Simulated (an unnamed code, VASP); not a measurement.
**InP: VASP beside the unnamed code**

Wanted: the spread between two codes on one cell, functional and k mesh. The structure shown is the end of the unnamed-code relaxation below.

Program: the unnamed code. Level of theory: plane waves, with VASP 6.6.1 beside it; PBE. Results are calculated unless marked as measured.

### 1. Starting point

Symmetry: I-4m2, No. 119, tetragonal system. The conventional cell has a = 4.260 Å, b = 4.260 Å, c = 5.781 Å, α = 90.00°, β = 90.00°, γ = 90.00°. Nearest to P lie 4 In at 2.57 Å. In has 4 P at 2.57 Å nearest. Farther neighbours are not listed.

### 2. The unnamed code: relaxation, PBE

The unnamed code runs on its PAW soft_1 files.

This run makes the geometry at which the two programs are then compared.

input.yaml

```yaml
crystal:
  lattice:
    - [0.0, 3.0010847136, 2.8904640475]
    - [3.0010847136, 0.0, 2.8904640475]
    - [3.0010847136, 3.0010847136, 0.0]
  atoms:
    - { symbol: P, position: [0.75, 0.75, 0.75] }
    - { symbol: In, position: [0.0, 0.0, 0.0] }
  conventional_axes: [[-1, 1, 1], [1, -1, 1], [1, 1, -1]]
kpoints:
  mp_grid: { grid: [20, 20, 20] }
hamiltonian:
  xc: pbe
  pseudopotentials: { kind: paw, paw: { folder: soft_1 } }
scf:
  occupations: { method: gaussian, width: 0.02 }
output:
  forces: true
  stress: true
  eigenvalues: true
relax:
  adjacent_minimum: "off"
  f_tol: 0.001
  max_steps: 60
  cell: { stress_tol: 0.01, fix: [c, angles] }
```

Command:

```sh
dft run input.yaml --threads 4 --pin off --max-ram 10240MiB --backend cpu --events-out ev --progress --plain --runs-dir out
```

Numbers of over 12 decimals in the logs are rounded to 6 here.

The program printed:

```text
Engine: dft, aarch64-unknown-linux-gnu
Pseudopotentials: kind: paw
Pseudopotential: P, paw, valence charge 5, recommended cutoff 420 eV (normal), soft_1/P.paw
Pseudopotential: In, paw, valence charge 13, recommended cutoff 420 eV (normal), soft_1/In.paw
Functional definition: PBE
  parameter kappa = 0.804
  parameter beta = 0.066725
  exchange = pbe_x(kappa = kappa, mu = beta*pi^2/3)
  correlation = pbe_c(beta = beta)
Crystal: 2 atoms, lattice volume = 52.066 Å³
Basis set: ecut = 420 eV, 993 PW (Γ), exchange–correlation on 60×60×60 points (8 copies of the dense FFT grid, shifted against one another)
Bands: 13, of which v1, the nominal top of the filled ones, is band 9 counted from 1 (8 counted from 0)
Symmetry: 8 space group operations
Space group: I-4m2 (ITA 119), of the structure as read, at distance tolerance 3.7e-5 Å
k-points: 641 of 8000 (time reversal used)
Non-local potential: P, projectors of the file, l = 0: 2, l = 1: 2, l = 2: 1
Non-local potential: In, projectors of the file, l = 0: 2, l = 1: 2, l = 2: 2, l = 3: 1
PAW form: soft (Blöchl's): semilocal exchange-correlation on the pseudo side does not see the compensation charge
PAW one-centre angular grid: P, 110 points (default); XC on 64 Gauss nodes
PAW one-centre angular grid: In, 590 points (default); XC on 64 Gauss nodes
Initial density: superposition of atomic densities (chi_scale 0.1, normalization cell, long waves kept (reshape's long-wave potential 0.00 eV rms))
Initial wavefunctions: pseudopotential atomic-orbital guess
Functional: x = pbe(κ = 0.804, μ = 0.219515), c = pbe(β = 0.066725)
SCF iter   1: F=—  HF=-6354.281901 eV  |F-HF|=—  |Δ(HF+E_count)|=         —  Δρ=3.35e-2  dr2=8.48e-1  ethr=3.10e-3  ⟨swp⟩=6.7  Hψ=58912  notcnv=0
preconditioner: auto → none  [insulator: Δε(μ)=0.706 eV  Ē_g=14.360 eV  σ=0.020 eV  W_gap=1.00  n_scr=14 (ndim 8)  ℏωp=21.8 eV  f_vac=0.000  D(μ)=0.00/eV (n_scr^D=0)  ε∞_Penn≈3.3]
SCF iter   2: F=—  HF=-6354.077828 eV  |F-HF|=—  |Δ(HF+E_count)|=   2.04e-1  Δρ=1.55e-2  dr2=9.20e-2  ethr=3.10e-3  ⟨swp⟩=3.3  Hψ=20136  notcnv=0
SCF iter   3: F=—  HF=-6354.068349 eV  |F-HF|=—  |Δ(HF+E_count)|=   9.48e-3  Δρ=6.23e-3  dr2=1.51e-2  ethr=5.11e-4  ⟨swp⟩=2.5  Hψ=14325  notcnv=0
SCF iter   4: F=—  HF=-6354.068441 eV  |F-HF|=—  |Δ(HF+E_count)|=   9.26e-5  Δρ=9.92e-4  dr2=3.50e-4  ethr=8.38e-5  ⟨swp⟩=3.5  Hψ=17089  notcnv=0
SCF iter   5: F=—  HF=-6354.068365 eV  |F-HF|=—  |Δ(HF+E_count)|=   7.64e-5  Δρ=2.32e-4  dr2=1.30e-5  ethr=1.95e-6  ⟨swp⟩=2.0  Hψ=14596  notcnv=0
SCF iter   6: F=—  HF=-6354.068378 eV  |F-HF|=—  |Δ(HF+E_count)|=   1.28e-5  Δρ=2.77e-5  dr2=2.82e-7  ethr=7.21e-8  ⟨swp⟩=3.0  Hψ=14254  notcnv=0
SCF iter   7: F=-6354.068378 eV  HF=-6354.068378 eV  |F-HF|=1.71e-9  |Δ(HF+E_count)|=   3.29e-8  Δρ=2.92e-6  dr2=4.10e-9  ethr=5.56e-10  ⟨swp⟩=7.6  Hψ=45080  notcnv=0
SCF 1 converged in 7 iterations: F = -6354.068378 eV  dr2 = 4.10e-9
  greatest PAW one-centre occupation: 0.981 electrons in one spin orbital (limit 2), on the In atom at site 1 (counted from 0), in its partial waves of l = 2
relax step   1: F+E_penalty+E_count = -6354.06837770 eV  Δ(F+E_penalty+E_count) = +0.000e0 eV  max|allowed force component| = 1.527e-16 eV/Å  Δτ_max = 0.0000 Å  P = +0.980 GPa  Ω = 52.066 Å³  fix = [c, alpha, beta, gamma]  reactions: c +1.924 GPa  (7 SCF iters, dr2 threshold 1.00e-7 eV, accepted)
[...]
relax step   2: F+E_penalty+E_count = -6354.06892394 eV  Δ(F+E_penalty+E_count) = -5.462e-4 eV  max|allowed force component| = 1.180e-16 eV/Å  Δτ_max = 0.0000 Å  P = +0.474 GPa  Ω = 52.480 Å³  energy of the carried Pulay correction = -4.505e-5 eV  fix = [c, alpha, beta, gamma]  reactions: c +1.517 GPa  (4 SCF iters, dr2 threshold 2.00e-7 eV, accepted)
[...]
relax step   3: F+E_penalty+E_count = -6354.06893294 eV  Δ(F+E_penalty+E_count) = -9.007e-6 eV  max|allowed force component| = 1.804e-16 eV/Å  Δτ_max = 0.0000 Å  P = +0.517 GPa  Ω = 52.445 Å³  energy of the carried Pulay correction = -4.122e-5 eV  fix = [c, alpha, beta, gamma]  reactions: c +1.551 GPa  (4 SCF iters, dr2 threshold 5.55e-9 eV, accepted)
[...]
relax step   4: F+E_penalty+E_count = -6354.06897449 eV  Δ(F+E_penalty+E_count) = -4.154e-5 eV  max|allowed force component| = 1.804e-16 eV/Å  Δτ_max = 0.0000 Å  P = +0.517 GPa  Ω = 52.445 Å³  fix = [c, alpha, beta, gamma]  reactions: c +1.551 GPa  stress off target by 1.80e-4 GPa on what of the cell is left free  SCF on the basis re-selected at this cell (its energy is not comparable with the rows above)  (6 SCF iters)
basis re-selected at this cell: Δ(F+E_penalty+E_count) = -4.154e-5 eV, ΔP = +0.000 GPa vs the last step (what re-selecting the basis moved, of the pressure what is left beyond the Pulay correction that the steps carried, after the strain that the cell walked since its last selection, with what the two solves' SCF thresholds leave and, on support functions, any second-order correction that the steps lacked; it is no m [...]
SCF converged after 6 iterations
Free energy (F): -6354.068974 eV
Harris-Foulkes:  -6354.068974 eV  (|F-HF|=9.09e-13)
Internal energy: -6354.068974 eV  (E = F + TS)
E sigma→0 (E₀):  -6354.068974 eV
Fermi energy:    6.815997 eV
--- Per-component energies (eV) ---
  E_band       = -58.980265
  E_kinetic    = 286.413586
  E_local      = -1355.303807  (includes V_loc(G=0)·N_el)
  E_nonlocal   = 359.553196
  E_hartree    = 542.892755
  E_xc         = -214.941304
  E_vxc        = -149.275900  (∫ρ·V_xc dr)
  E_paw        = -4768.371425  (= ΣΔE_a)
  E_vpaw       = -286.153000  (= ΣTr[D̂ρ^β])
  E_aug_tail   = 0.000143  (compensation charges beyond the density's cutoff)
  E_ewald      = -1204.312121
  E_smearing   = -0.000000  (= −TS)
  E_closure    = 0.000000  (closes the sum)
  Σ components = -6354.068974   (vs F -6354.068974, Δ=0.00e0)
--- Forces (eV/Å), atoms counted from 1 ---
  atom   1  P      0.00000000     0.00000000    -0.00000000
  atom   2  In    -0.00000000    -0.00000000     0.00000000
  max |Σ_I F_I| component: 4.16e-17 eV/Å
--- Stress (GPa, compression-positive) ---
        0.000180       0.000000      -0.000000
       -0.000000       0.000180       0.000000
       -0.000000       0.000000       1.550956
  P = ⅓ Tr σ = 0.5171 GPa (5.171 kbar)
--- Band table (eV; the first three rows and the last of 641) ---
  k-point 0: bands = [... 5 lower, -4.7219, 6.4575, 6.4575, 6.6333, 6.9987, 10.5718, 10.6373, 10.6373]
  k-point 1: bands = [... 5 lower, -4.6949, 6.0269, 6.4250, 6.5533, 7.4008, 10.5758, 10.6798, 10.6829]
  k-point 2: bands = [... 5 lower, -4.6145, 5.3309, 6.3346, 6.4699, 7.8454, 10.6123, 10.8063, 10.8210]
  k-point 640: bands = [... 5 lower, -2.4379, 1.1088, 4.1898, 4.1898, 8.2187, 8.5464, 15.7178, 15.8091]
--- Relaxed structure (3 steps of the walk, 3 accepted, 1 SCFs on fresh bases) ---
  F+E_penalty+E_count = -6354.06897449 eV   max|allowed force component| = 1.804e-16 eV/Å   (the final SCF, on the basis selected at the relaxed cell)
  cell:  # Å, volume = 52.4450 Å³
    - [0, 3.011987, 2.8904640475]
    - [3.011987, 0, 2.8904640475]
    - [3.011987, 3.011987, 0]
  atoms:
    - { symbol: P, position: [0.75, 0.75, 0.750000] }
    - { symbol: In, position: [0, 0, 0] }
```

The job ended after 53 s (4 threads of Arm Neoverse V1, shared host; peak memory 0.82 GiB).

Reading the cycles: dr2 is the Hartree energy of the density residual (eV), the measure of convergence; HF is the Harris–Foulkes estimate of the energy, which meets the free energy F at convergence.

### 3. VASP: single point, PBE, pair 1

The same cell, functional, mesh and smearing now go to VASP, with its own data sets.

Lines of VASP's logs that name or quote its potential files are left out.

INCAR

```
SYSTEM = InP
PREC = Accurate
ENCUT = 500
EDIFF = 1E-06
NELM = 120
ISMEAR = 0
SIGMA = 0.02
LREAL = .FALSE.
ALGO = Normal
GGA = PE
NBANDS = 15
LORBIT = 11
LWAVE = .FALSE.
LCHARG = .FALSE.
ISIF = 2
LASPH = .TRUE.
GGA_COMPAT = .FALSE.
EFERMI = MIDGAP
KPAR = 2
```

POSCAR

```
InP
1.0
    0.0000000000      3.0119873002      2.8904640475
    3.0119873002      0.0000000000      2.8904640475
    3.0119873002      3.0119873002      0.0000000000
P In
1 1
Direct
    0.7500000000      0.7500000000      0.7500000000
    0.0000000000      0.0000000000      0.0000000000
```

KPOINTS

```
Automatic mesh
0
Gamma
20 20 20
0 0 0
```

The projector-augmented-wave data sets are P and In_d (PBE family, release 64).

Command:

```sh
mpirun -np 2 vasp_std
```

The program printed:

```text
[banner, memory and clock lines left out]
running    2 mpi-ranks, on    1 nodes
 distrk:  each k-point on    1 cores,    2 groups
 distr:  one band on    1 cores,    1 groups

 POSCAR found type information on POSCAR P In
 POSCAR found :  2 types and       2 ions
 LDA part: xc-table for (Slater+PW92), standard interpolation
 POSCAR, INCAR and KPOINTS ok, starting setup
 FFT: planning ... GRIDC
 FFT: planning ... GRID_SOFT
 FFT: planning ... GRID
 WAVECAR not read
 entering main loop
       N       E                     dE             d eps       ncg     rms          rms(c)
DAV:   1     0.110917648484E+03    0.11092E+03   -0.82857E+03 19364   0.128E+03
DAV:   2    -0.116108251098E+01   -0.11208E+03   -0.10758E+03 20917   0.302E+02
DAV:   3    -0.859603618490E+01   -0.74350E+01   -0.73948E+01 24837   0.787E+01
DAV:   4    -0.879535828027E+01   -0.19932E+00   -0.19924E+00 24491   0.142E+01
DAV:   5    -0.880518482566E+01   -0.98265E-02   -0.98263E-02 29146   0.267E+00    0.532E+00
DAV:   6    -0.842378157274E+01    0.38140E+00   -0.64938E-01 30614   0.131E+01    0.323E+00
DAV:   7    -0.839933503633E+01    0.24447E-01   -0.15962E-01 27277   0.315E+00    0.122E+00
DAV:   8    -0.839982027094E+01   -0.48523E-03   -0.14298E-02 24768   0.150E+00    0.301E-01
DAV:   9    -0.840050633413E+01   -0.68606E-03   -0.15678E-03 25186   0.479E-01    0.165E-01
DAV:  10    -0.840061575926E+01   -0.10943E-03   -0.20804E-04 30669   0.146E-01    0.113E-01
DAV:  11    -0.840068388679E+01   -0.68128E-04   -0.69717E-05 23108   0.661E-02    0.178E-02
DAV:  12    -0.840068784285E+01   -0.39561E-05   -0.14354E-05 26377   0.572E-02    0.151E-02
DAV:  13    -0.840068815466E+01   -0.31182E-06   -0.94990E-07 17315   0.704E-03
   1 F= -.84006882E+01 E0= -.84006882E+01  d E =-.322738E-41
```

Hardware: 2 MPI ranks of Intel Xeon Platinum 8488C (Sapphire Rapids), shared host.

OUTCAR, selected parts (step 3):

```text
ion  position               nearest neighbor table
   1  0.750  0.750  0.750-   2 2.57   2 2.57   2 2.57   2 2.57
   2  0.000  0.000  0.000-   1 2.57   1 2.57   1 2.57   1 2.57

  LATTYP: Found a body centered tetragonal cell.
 ALAT       =     4.2595932896
 C/A-ratio  =     1.3571549446

 Subroutine GETGRP returns: Found  8 space group operations
 (whereof  8 operations were pure point group operations)

The static configuration has the point symmetry D_2d.

 Found    641 irreducible k-points:

   k-points           NKPTS =    641   k-points in BZ     NKDIM =    641   number of bands    NBANDS=     15

   dimension x,y,z NGX =    30 NGY =   30 NGZ =   32
   dimension x,y,z NGXF=    60 NGYF=   60 NGZF=   64

   ENCUT  =  500.0 eV  36.75 Ry    6.06 a.u.   7.61  7.61  7.77*2*pi/ulx,y,z

   NELECT =      18.0000    total number of electrons

 k-points in reciprocal lattice and weights: Automatic mesh
   0.00000000  0.00000000  0.00000000       0.000
   0.05000000  0.00000000  0.00000000       0.001
   0.10000000  0.00000000  0.00000000       0.001
   0.15000000  0.00000000  0.00000000       0.001
   0.20000000  0.00000000  0.00000000       0.001
   0.25000000  0.00000000  0.00000000       0.001
   0.30000000  0.00000000  0.00000000       0.001
   0.35000000  0.00000000  0.00000000       0.001
   0.40000000  0.00000000  0.00000000       0.001
[...]
-0.30000000  0.20000000  0.50000000       0.001
  -0.25000000  0.25000000  0.50000000       0.000

 average (electrostatic) potential at core
       1 -83.1438       2 -96.0417

 E-fermi :   5.0458

 k-point     1 :       0.0000    0.0000    0.0000
  band No.  band energies     occupation
    ...
      5      -9.2258      2.00000
      6      -6.4916      2.00000
      7       4.6886      2.00000
      8       4.6886      2.00000
      9       4.8639      2.00000
     10       5.2278      0.00000
     11       8.8054      0.00000
     12       8.8714      0.00000
     13       8.8714      0.00000
     14      13.1287      0.00000
    ...

 k-point     2 :       0.0500    0.0000    0.0000
  band No.  band energies     occupation
    ...
      5      -9.2257      2.00000
      6      -6.4646      2.00000
      7       4.2574      2.00000
      8       4.6561      2.00000
      9       4.7840      2.00000
     10       5.6303      0.00000
     11       8.8093      0.00000
     12       8.9138      0.00000
     13       8.9171      0.00000
     14      13.2803      0.00000
    ...

 k-point     3 :       0.1000    0.0000    0.0000
  band No.  band energies     occupation
    ...
      5      -9.2254      2.00000
      6      -6.3842      2.00000
      7       3.5613      2.00000
      8       4.5657      2.00000
      9       4.7006      2.00000
     10       6.0750      0.00000
     11       8.8454      0.00000
     12       9.0406      0.00000
     13       9.0550      0.00000
     14      13.4193      0.00000
    ...

  Total       -0.0205076     -0.0205076      0.4881202      0.0000000     -0.0000000      0.0000000
  in kB       -0.6264997     -0.6264997     14.9119174      0.0000000     -0.0000000      0.0000000
  external PRESSURE =       4.5529726 kB  Pullay stress =       0.0000000 kB

  energy-cutoff  :      500.00
  volume of cell :       52.44
      direct lattice vectors                 reciprocal lattice vectors
     0.000000000  3.011987300  2.890464048    -0.166003356  0.166003356  0.172982605
     3.011987300  0.000000000  2.890464048     0.166003356 -0.166003356  0.172982605
     3.011987300  3.011987300  0.000000000     0.166003356  0.166003356 -0.172982605

 POSITION                                       TOTAL-FORCE (eV/Angst)
 -----------------------------------------------------------------------------------
      4.51798      4.51798      4.33570        -0.000000     -0.000000     -0.000000
      0.00000      0.00000      0.00000         0.000000      0.000000      0.000000
 -----------------------------------------------------------------------------------
    total drift:                                0.000002      0.000002      0.000009

  FREE ENERGIE OF THE ION-ELECTRON SYSTEM (eV)
  ---------------------------------------------------
  free  energy   TOTEN  =        -8.4006881547 eV

  energy  without entropy=       -8.4006881547  energy(sigma->0) =       -8.40068815

 total charge
# of ion       s       p       d       tot
------------------------------------------
    1        1.034   1.472   0.000   2.506
    2        0.826   0.724   9.894  11.444
--------------------------------------------------
tot          1.861   2.196   9.894  13.950

[... 3 further parts left out ...]
```

The run ends at a pressure of 0.46 GPa.

### 4. Differences

Known differences besides the potentials themselves: the cutoff is 420 eV in the unnamed code and 500 eV in VASP; the unnamed code's pressure holds a Pulay correction, VASP's none. Total energies have different zeros and are not compared.

Both answers:

```csv
quantity,unnamed code,VASP,difference
pressure (GPa),0.52,0.46,+0.06
gap on the k mesh (eV),0.365,0.364,+0.002
```

A gap on the mesh is an upper bound, since the band edges may lie between its points.

### 5. The unnamed code: relaxation, PBE

This run makes the geometry at which the two programs are then compared. The cell compared in this pair holds 52.76 Å³, against 52.44 Å³ for the pair before.

The structure compared here is the end of the unnamed-code relaxation.

input.yaml: that of step 2 with these lines changed.

```diff
@@ -2,5 +2,5 @@
   lattice:
-    - [0.0, 3.0010847136, 2.8904640475]
-    - [3.0010847136, 0.0, 2.8904640475]
-    - [3.0010847136, 3.0010847136, 0.0]
+    - [0.0, 2.9798598427, 2.9500612443]
+    - [2.9798598427, 0.0, 2.9500612443]
+    - [2.9798598427, 2.9798598427, 0.0]
   atoms:
```

Command:

```sh
dft run input.yaml --threads 4 --pin off --max-ram 10240MiB --backend cpu --events-out ev --progress --plain --runs-dir out
```

The program printed:

```text
[...]
Crystal: 2 atoms, lattice volume = 52.391 Å³
Basis set: ecut = 420 eV, 973 PW (Γ), exchange–correlation on 60×60×60 points (8 copies of the dense FFT grid, shifted against one another)
Bands: 13, of which v1, the nominal top of the filled ones, is band 9 counted from 1 (8 counted from 0)
Symmetry: 8 space group operations
[...]
k-points: 641 of 8000 (time reversal used)
[...]
k-point 640: bands = [... 5 lower, -2.5577, 0.9489, 4.2307, 4.2307, 8.2425, 8.6321, 15.4460, 15.7117]
--- Relaxed structure (3 steps of the walk, 3 accepted, 1 SCFs on fresh bases) ---
[...]
cell:  # Å, volume = 52.7626 Å³
    - [0, 2.990423, 2.9500612443]
    - [2.990423, 0, 2.9500612443]
    - [2.990423, 2.990423, 0]
  atoms:
    - { symbol: P, position: [0.75, 0.75, 0.750000] }
    - { symbol: In, position: [0, 0, 0] }
[key lines of the parts left out:]
SCF converged after 6 iterations
Free energy (F): -6354.076053 eV
Fermi energy:    6.692140 eV
P = ⅓ Tr σ = 0.1810 GPa (1.810 kbar)
```

Wall time 53 s (4 threads of Arm Neoverse V1, shared host); peak memory 0.81 GiB.

### 6. VASP: single point, PBE, pair 2

The same cell, functional, mesh and smearing now go to VASP, with its own data sets.

INCAR is that of step 3.

POSCAR

```
InP
1.0
    0.0000000000      2.9904228921      2.9500612443
    2.9904228921      0.0000000000      2.9500612443
    2.9904228921      2.9904228921      0.0000000000
P In
1 1
Direct
    0.7500000000      0.7500000000      0.7500000000
    0.0000000000      0.0000000000      0.0000000000
```

KPOINTS is that of step 3.

Command:

```sh
mpirun -np 2 vasp_std
```

The program printed:

```text
[... set-up lines as in an earlier step ...]
 entering main loop
       N       E                     dE             d eps       ncg     rms          rms(c)
DAV:   1     0.111394643742E+03    0.11139E+03   -0.82791E+03 19351   0.128E+03
DAV:   2    -0.108424241132E+01   -0.11248E+03   -0.10801E+03 20833   0.303E+02
DAV:   3    -0.859702285604E+01   -0.75128E+01   -0.74709E+01 25033   0.791E+01
DAV:   4    -0.879926064156E+01   -0.20224E+00   -0.20216E+00 24205   0.143E+01
[...]
DAV:  11    -0.840773553457E+01   -0.68902E-04   -0.69423E-05 22870   0.651E-02    0.172E-02
DAV:  12    -0.840773987750E+01   -0.43429E-05   -0.14765E-05 26027   0.575E-02    0.151E-02
DAV:  13    -0.840774020209E+01   -0.32459E-06   -0.94620E-07 17182   0.705E-03
   1 F= -.84077402E+01 E0= -.84077402E+01  d E =-.781159E-52
```

(Part 1 of 2 ends here.)

[Lines on the potential files, build, host, timing and source positions are cut from VASP's logs without a mark.]

[Logs are printed without paths, hosts, clocks, repeated set-up lines and the standing remarks that a program may print on its own settings, such as how far it seeks lower states.]

[Hosts, paths, dates, database ids (printed as entryN), source tags and the programs' standing remarks are cut or masked in the printed files.]

[VASP runs that did not converge can be left out without a line of their own.]
